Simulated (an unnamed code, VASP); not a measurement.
## CaHg2 in two plane-wave programs

Wanted: the spread between two codes on one cell, functional and k mesh. The cell is taken from a series of runs on this material, whose earlier steps may have relaxed, scaled, displaced or heated it; both programs get it as it stands.

Program: the unnamed code. Level of theory: plane waves, with VASP 6.6.1 beside it; PBEsol. Results are calculated unless marked as measured.

## Step 1: Set-up

The structure is hexagonal, space group P6/mmm (No. 191). Conventional cell: a = 4.950 Å, b = 4.950 Å, c = 3.582 Å, α = 90.00°, β = 90.00°, γ = 120.00°. Ca has 12 Hg at 3.37 Å and 2 Ca at 3.58 Å nearest. Nearest to Hg lie 3 Hg at 2.86 Å and 6 Ca at 3.37 Å. Farther neighbours are not listed.

## Step 2: unnamed code: relaxation of cell and atoms, PBEsol

The unnamed code runs on its PAW soft_1 files.

The relaxed volume is the usual yardstick between codes: in a stiff, nearly cubic crystal its relative difference is about their pressure difference at one cell divided by the bulk modulus.

Input file input.yaml:

```yaml
crystal:
  lattice:
    - [4.9500480312, 0.0, 0.0]
    - [-2.4750240156, 4.286867345, 0.0]
    - [0.0, 0.0, 3.58179817]
  atoms:
    - { symbol: Ca, position: [0.0, 0.0, 0.0] }
    - { symbol: Hg, position: [0.33333333, 0.66666667, 0.5] }
    - { symbol: Hg, position: [0.66666667, 0.33333333, 0.5] }
kpoints:
  mp_grid: { grid: [9, 9, 8] }
hamiltonian:
  xc: pbesol
  pseudopotentials: { kind: paw, paw: { folder: soft_1 }, xc_functional: pbe }
scf:
  occupations: { method: gaussian, width: 0.1 }
output:
  forces: true
  stress: true
  eigenvalues: true
relax:
  adjacent_minimum: "off"
  f_tol: 0.005
  max_steps: 80
  cell: { stress_tol: 0.05 }
```

Launch:

```bash
> dft run input.yaml --threads 4 --pin off --max-ram 12288MiB --backend cpu --events-out ev --progress --plain --runs-dir out
```

Numbers of over 12 decimals in the logs are rounded to 6 here.

The log of the run:

```text
Engine: dft, x86_64-unknown-linux-gnu
Pseudopotentials: kind: paw
Pseudopotential: Ca, paw, valence charge 10, recommended cutoff 420 eV (normal), soft_1/Ca.paw
Pseudopotential: Hg, paw, valence charge 20, recommended cutoff 420 eV (normal), soft_1/Hg.paw
Functional definition: PBEsol
  exchange = pbesol_x
  correlation = pbesol_c
Crystal: 3 atoms, lattice volume = 76.006 Å³
Basis set: ecut = 420 eV, 1493 PW (Γ), exchange–correlation on 72×72×48 points (8 copies of the dense FFT grid, shifted against one another)
Bands: 30, of which v1, the nominal top of the filled ones, is band 25 counted from 1 (24 counted from 0)
Symmetry: 24 space group operations
Space group: P6/mmm (ITA 191), of the structure as read, at distance tolerance 4.2e-5 Å
k-points: 60 of 648
Non-local potential: Ca, projectors of the file, l = 0: 3, l = 1: 2, l = 2: 2
Non-local potential: Hg, projectors of the file, l = 0: 3, l = 1: 2, l = 2: 2, l = 3: 1
PAW form: soft (Blöchl's): semilocal exchange-correlation on the pseudo side does not see the compensation charge
PAW frozen core: Ca, regenerated for the run's functional, and the local potential with it (the file was generated under x = pbe(κ = 0.804, μ = 0.219515), c = pbe(β = 0.066725))
PAW frozen core: Hg, regenerated for the run's functional, and the local potential with it (the file was generated under x = pbe(κ = 0.804, μ = 0.219515), c = pbe(β = 0.066725))
PAW one-centre angular grid: Ca, 110 points (default); XC on 64 Gauss nodes
PAW one-centre angular grid: Hg, 590 points (default); XC on 64 Gauss nodes
Initial density: superposition of atomic densities (chi_scale 0.1, normalization cell, long waves kept (reshape's long-wave potential 0.00 eV rms))
Initial wavefunctions: pseudopotential atomic-orbital guess
Functional: x = pbesol(κ = 0.804, μ = 0.123457), c = pbesol(β = 0.046)
SCF iter   1: F=—  HF=-29139.052723 eV  |F-HF|=—  |Δ(HF+E_count)|=         —  Δρ=9.55e-2  dr2=1.62e1  ethr=3.10e-3  ⟨swp⟩=7.9  Hψ=8676  notcnv=0
preconditioner: auto → Kerker (q_TF=auto, 2.544 Å⁻¹)  [metal: Δε(μ)=0.011 eV  Ē_g=5.574 eV  σ=0.100 eV  W_gap=0.06  n_scr=26 (ndim 8)  ℏωp=21.7 eV  f_vac=0.000  D(μ)=2.98/eV (n_scr^D=26)]
SCF iter   2: F=—  HF=-29135.941155 eV  |F-HF|=—  |Δ(HF+E_count)|=    3.11e0  Δρ=3.08e-2  dr2=1.99e0  ethr=3.10e-3  ⟨swp⟩=3.0  Hψ=3769  notcnv=0  defer=14
SCF iter   3: F=—  HF=-29135.434875 eV  |F-HF|=—  |Δ(HF+E_count)|=   5.06e-1  Δρ=1.30e-2  dr2=3.58e-1  ethr=3.10e-3  ⟨swp⟩=2.1  Hψ=2552  notcnv=0  defer=35
SCF iter   4: F=—  HF=-29135.325862 eV  |F-HF|=—  |Δ(HF+E_count)|=   1.09e-1  Δρ=3.59e-3  dr2=1.43e-2  ethr=7.15e-4  ⟨swp⟩=2.8  Hψ=2822  notcnv=0  defer=39
SCF iter   5: F=—  HF=-29135.321961 eV  |F-HF|=—  |Δ(HF+E_count)|=   3.90e-3  Δρ=9.81e-4  dr2=1.48e-3  ethr=2.86e-5  ⟨swp⟩=2.4  Hψ=2876  notcnv=0  defer=39
SCF iter   6: F=—  HF=-29135.321850 eV  |F-HF|=—  |Δ(HF+E_count)|=   1.11e-4  Δρ=3.78e-4  dr2=2.35e-4  ethr=2.96e-6  ⟨swp⟩=1.9  Hψ=1886  notcnv=0  defer=39
SCF iter   7: F=—  HF=-29135.321792 eV  |F-HF|=—  |Δ(HF+E_count)|=   5.75e-5  Δρ=9.03e-5  dr2=1.29e-5  ethr=4.70e-7  ⟨swp⟩=2.4  Hψ=2562  notcnv=0  defer=39
SCF iter   8: F=—  HF=-29135.321773 eV  |F-HF|=—  |Δ(HF+E_count)|=   1.90e-5  Δρ=2.96e-5  dr2=5.40e-7  ethr=2.58e-8  ⟨swp⟩=2.0  Hψ=2734  notcnv=0  defer=39
SCF iter   9: F=-29135.321773 eV  HF=-29135.321773 eV  |F-HF|=2.70e-9  |Δ(HF+E_count)|=   5.63e-8  Δρ=5.20e-6  dr2=2.96e-8  ethr=2.00e-10  ⟨swp⟩=8.7  Hψ=8547  notcnv=0
SCF 1 converged in 9 iterations: F = -29135.321773 eV  dr2 = 2.96e-8
  greatest PAW one-centre occupation: 1.000 electrons in one spin orbital (limit 2), on the Hg atom at site 2 (counted from 0), in its partial waves of l = 0
relax step   1: F+E_penalty+E_count = -29135.32177320 eV  Δ(F+E_penalty+E_count) = +0.000e0 eV  max|allowed force component| = 2.282e-16 eV/Å  Δτ_max = 0.0000 Å  P = -1.762 GPa  Ω = 76.006 Å³  (9 SCF iters, dr2 threshold 1.00e-7 eV, accepted)
[...]
relax step   2: F+E_penalty+E_count = -29135.33819787 eV  Δ(F+E_penalty+E_count) = -1.642e-2 eV  max|allowed force component| = 1.110e-16 eV/Å  Δτ_max = 0.0000 Å  P = +0.303 GPa  Ω = 72.799 Å³  energy of the carried Pulay correction = +5.948e-4 eV  (6 SCF iters, dr2 threshold 3.00e-7 eV, accepted)
[...]
relax step   3: F+E_penalty+E_count = -29135.33933078 eV  Δ(F+E_penalty+E_count) = -1.133e-3 eV  max|allowed force component| = 1.110e-16 eV/Å  Δτ_max = 0.0000 Å  P = -0.013 GPa  Ω = 72.990 Å³  energy of the carried Pulay correction = +5.567e-4 eV  (5 SCF iters, dr2 threshold 3.00e-7 eV, accepted)
[...]
relax step   4: F+E_penalty+E_count = -29135.33935749 eV  Δ(F+E_penalty+E_count) = -2.671e-5 eV  max|allowed force component| = 7.401e-17 eV/Å  Δτ_max = 0.0000 Å  P = +0.001 GPa  Ω = 72.933 Å³  energy of the carried Pulay correction = +5.670e-4 eV  (5 SCF iters, dr2 threshold 9.43e-9 eV, accepted)
[...]
relax step   5: F+E_penalty+E_count = -29135.33878517 eV  Δ(F+E_penalty+E_count) = +5.723e-4 eV  max|allowed force component| = 7.401e-17 eV/Å  Δτ_max = 0.0000 Å  P = +0.001 GPa  Ω = 72.933 Å³  stress off target by 1.13e-3 GPa  SCF on the basis re-selected at this cell (its energy is not comparable with the rows above)  (6 SCF iters)
basis re-selected at this cell: Δ(F+E_penalty+E_count) = +5.723e-4 eV, ΔP = -0.000 GPa vs the last step (what re-selecting the basis moved, of the pressure what is left beyond the Pulay correction that the steps carried, after the strain that the cell walked since its last selection, with what the two solves' SCF thresholds leave and, on support functions, any second-order correction that the steps lacked; it is no m [...]
SCF converged after 6 iterations
Free energy (F): -29135.338785 eV
Harris-Foulkes:  -29135.338785 eV  (|F-HF|=3.64e-12)
Internal energy: -29135.332524 eV  (E = F + TS)
E sigma→0 (E₀):  -29135.335655 eV
Entropy (-TS):   -0.006261 eV (-2.087 meV/atom)
Fermi energy:    12.907458 eV
--- Per-component energies (eV) ---
  E_band       = -961.946836
  E_kinetic    = 1404.641169
  E_local      = -6307.033657  (includes V_loc(G=0)·N_el)
  E_nonlocal   = 260.434469
  E_hartree    = 2661.192166
  E_xc         = -546.316827
  E_vxc        = -658.545011  (∫ρ·V_xc dr)
  E_paw        = -20467.180517  (= ΣΔE_a)
  E_vpaw       = -983.829083  (= ΣTr[D̂ρ^β])
  E_aug_tail   = 0.000850  (compensation charges beyond the density's cutoff)
  E_ewald      = -6141.846391
  E_core_change = 0.776214  (= ΣΔE_core)
  E_smearing   = -0.006261  (= −TS)
  E_closure    = -0.000000  (closes the sum)
  Σ components = -29135.338785   (vs F -29135.338785, Δ=0.00e0)
--- Forces (eV/Å), atoms counted from 1 ---
  atom   1  Ca     0.00000000    -0.00000000     0.00000000
  atom   2  Hg     0.00000000     0.00000000     0.00000000
  atom   3  Hg     0.00000000    -0.00000000     0.00000000
  max |Σ_I F_I| component: 5.55e-17 eV/Å
--- Stress (GPa, compression-positive) ---
        0.001130       0.000000       0.000000
        0.000000       0.001130       0.000000
        0.000000       0.000000      -0.000593
  P = ⅓ Tr σ = 0.0006 GPa (0.006 kbar)
--- Band table (eV; the first three rows and the last of 60) ---
  k-point 0: bands = [... 21 lower, 6.3089, 6.3089, 12.9580, 12.9580, 13.2833, 14.2151, 17.0560, 17.0560, ... 1 higher]
  k-point 1: bands = [... 21 lower, 6.2781, 6.2781, 13.2240, 13.2240, 13.4133, 14.3473, 16.2744, 16.2744, ... 1 higher]
  k-point 2: bands = [... 21 lower, 6.2047, 6.2329, 13.3291, 13.8402, 13.9623, 13.9623, 15.6135, 15.6135, ... 1 higher]
  k-point 59: bands = [... 21 lower, 6.9798, 9.2431, 9.2431, 12.4204, 12.6629, 12.6629, 16.3335, 16.8320, ... 1 higher]
--- Relaxed structure (4 steps of the walk, 4 accepted, 1 SCFs on fresh bases) ---
  F+E_penalty+E_count = -29135.33878517 eV   max|allowed force component| = 7.401e-17 eV/Å   (the final SCF, on the basis selected at the relaxed cell)
  cell:  # Å, volume = 72.9333 Å³
    - [4.904351, 0.0, 0.0]
    - [-2.452175, 4.247292, 0.0]
    - [0.0, 0.0, 3.501323]
  atoms:
    - { symbol: Ca, position: [0, 0, 0.0] }
    - { symbol: Hg, position: [0.333333, 0.666667, 0.500000] }
    - { symbol: Hg, position: [0.666667, 0.333333, 0.500000] }
```

Run time: 6.1 s. Hardware: 4 threads of Intel Xeon Platinum 8375C at 2.90GHz (Ice Lake), shared host; peak memory 0.49 GiB.

## Step 3: VASP: relaxation of cell and atoms, PBEsol

The same cell, functional, mesh and smearing now go to VASP, with its own data sets.

Lines of VASP's logs that name or quote its potential files are left out.

Input file INCAR:

```
PREC = Accurate
ENCUT = 600
EDIFF = 1E-6
ISMEAR = 0
SIGMA = 0.1
LREAL = False
LASPH = True
NELM = 80
ALGO = Normal
ISIF = 3
LWAVE = False
LCHARG = False
GGA = PS
IBRION = 2
NSW = 100
EDIFFG = -0.005
```

Input file POSCAR:

```
CaHg2
1.0
    4.9500480312      0.0000000000      0.0000000000
   -2.4750240156      4.2868673450      0.0000000000
    0.0000000000      0.0000000000      3.5817981700
Ca Hg
1 2
Direct
    0.0000000000      0.0000000000      0.0000000000
    0.3333333300      0.6666666700      0.5000000000
    0.6666666700      0.3333333300      0.5000000000
```

Input file KPOINTS:

```
regular mesh
0
Gamma
  9 9 8
```

Potentials, in the order of the species: Ca_sv and Hg (PBE family, release 64).

Launch:

```bash
> mpirun -np 1 vasp_std > vasp.out
```

The log of the run:

```text
[banner, memory and clock lines left out]
POSCAR found type information on POSCAR CaHg
 POSCAR found :  2 types and       3 ions
|                                                                             |
|                                                                             |
|     You enforced a specific xc type in the INCAR file but a different       |
|     [... a line on the potential file left out ...]
|     I HOPE YOU KNOW WHAT YOU ARE DOING!                                     |
|                                                                             |

 LDA part: xc-table for (Slater+PW92), standard interpolation
 POSCAR, INCAR and KPOINTS ok, starting setup
 FFT: planning ... GRIDC
 FFT: planning ... GRID_SOFT
 FFT: planning ... GRID
 WAVECAR not read
 entering main loop
N       E                     dE             d eps       ncg     rms          rms(c)
DAV:   1     0.308406798247E+03    0.30841E+03   -0.18795E+04  2520   0.177E+03
DAV:   2     0.723721931492E+01   -0.30117E+03   -0.29106E+03  2560   0.432E+02
DAV:   3    -0.511421398458E+01   -0.12351E+02   -0.12151E+02  3487   0.881E+01
DAV:   4    -0.549364025631E+01   -0.37943E+00   -0.37879E+00  3703   0.112E+01
DAV:   5    -0.549926014554E+01   -0.56199E-02   -0.56151E-02  3162   0.136E+00    0.586E+00
DAV:   6    -0.491526708120E+01    0.58399E+00   -0.22837E+00  3133   0.128E+01    0.445E+00
DAV:   7    -0.490502445840E+01    0.10243E-01   -0.15614E-01  3115   0.250E+00    0.253E+00
DAV:   8    -0.489864581950E+01    0.63786E-02   -0.22564E-02  3359   0.143E+00    0.145E-01
DAV:   9    -0.489839741461E+01    0.24840E-03   -0.14396E-03  3210   0.331E-01    0.328E-02
DAV:  10    -0.489837539699E+01    0.22018E-04   -0.15894E-04  3426   0.756E-02    0.132E-02
DAV:  11    -0.489837929645E+01   -0.38995E-05   -0.11581E-05  3281   0.208E-02    0.555E-03
DAV:  12    -0.489838002632E+01   -0.72986E-06   -0.11562E-06  2057   0.720E-03
   1 F= -.48983800E+01 E0= -.48953847E+01  d E =-.489838E+01
[...]
2 F= -.49082911E+01 E0= -.49051668E+01  d E =-.991109E-02
[...]
3 F= -.49085515E+01 E0= -.49054507E+01  d E =-.101715E-01
[...]
4 F= -.49099328E+01 E0= -.49068420E+01  d E =-.138122E-02
       N       E                     dE             d eps       ncg     rms          rms(c)
DAV:   1    -0.492189569041E+01   -0.11963E-01   -0.47331E-01  2570   0.572E+00    0.601E-01
DAV:   2    -0.491313313601E+01    0.87626E-02   -0.15302E-02  2852   0.125E+00    0.264E-01
DAV:   3    -0.491078265555E+01    0.23505E-02   -0.34559E-03  2976   0.457E-01    0.132E-01
DAV:   4    -0.491051501027E+01    0.26765E-03   -0.73701E-04  3528   0.212E-01    0.410E-02
DAV:   5    -0.491052113792E+01   -0.61276E-05   -0.11086E-04  3060   0.937E-02    0.225E-02
DAV:   6    -0.491051733494E+01    0.38030E-05   -0.19692E-05  2885   0.426E-02    0.379E-03
DAV:   7    -0.491051729546E+01    0.39476E-07   -0.10664E-06  2021   0.697E-03
   5 F= -.49105173E+01 E0= -.49074436E+01  d E =-.196575E-02
[... lines that VASP prints between these steps are left out, but for these:]
 reached required accuracy - stopping structural energy minimisation
```

(Continued in part 2 of 2.)

[Lines on the potential files, build, host, timing and source positions are cut from VASP's logs without a mark.]

[Logs are printed without paths, hosts, clocks, repeated set-up lines and the standing remarks that a program may print on its own settings, such as how far it seeks lower states.]

[Hosts, paths, dates, database ids (printed as entryN), source tags and the programs' standing remarks are cut or masked in the printed files.]

[VASP runs that did not converge can be left out without a line of their own.]
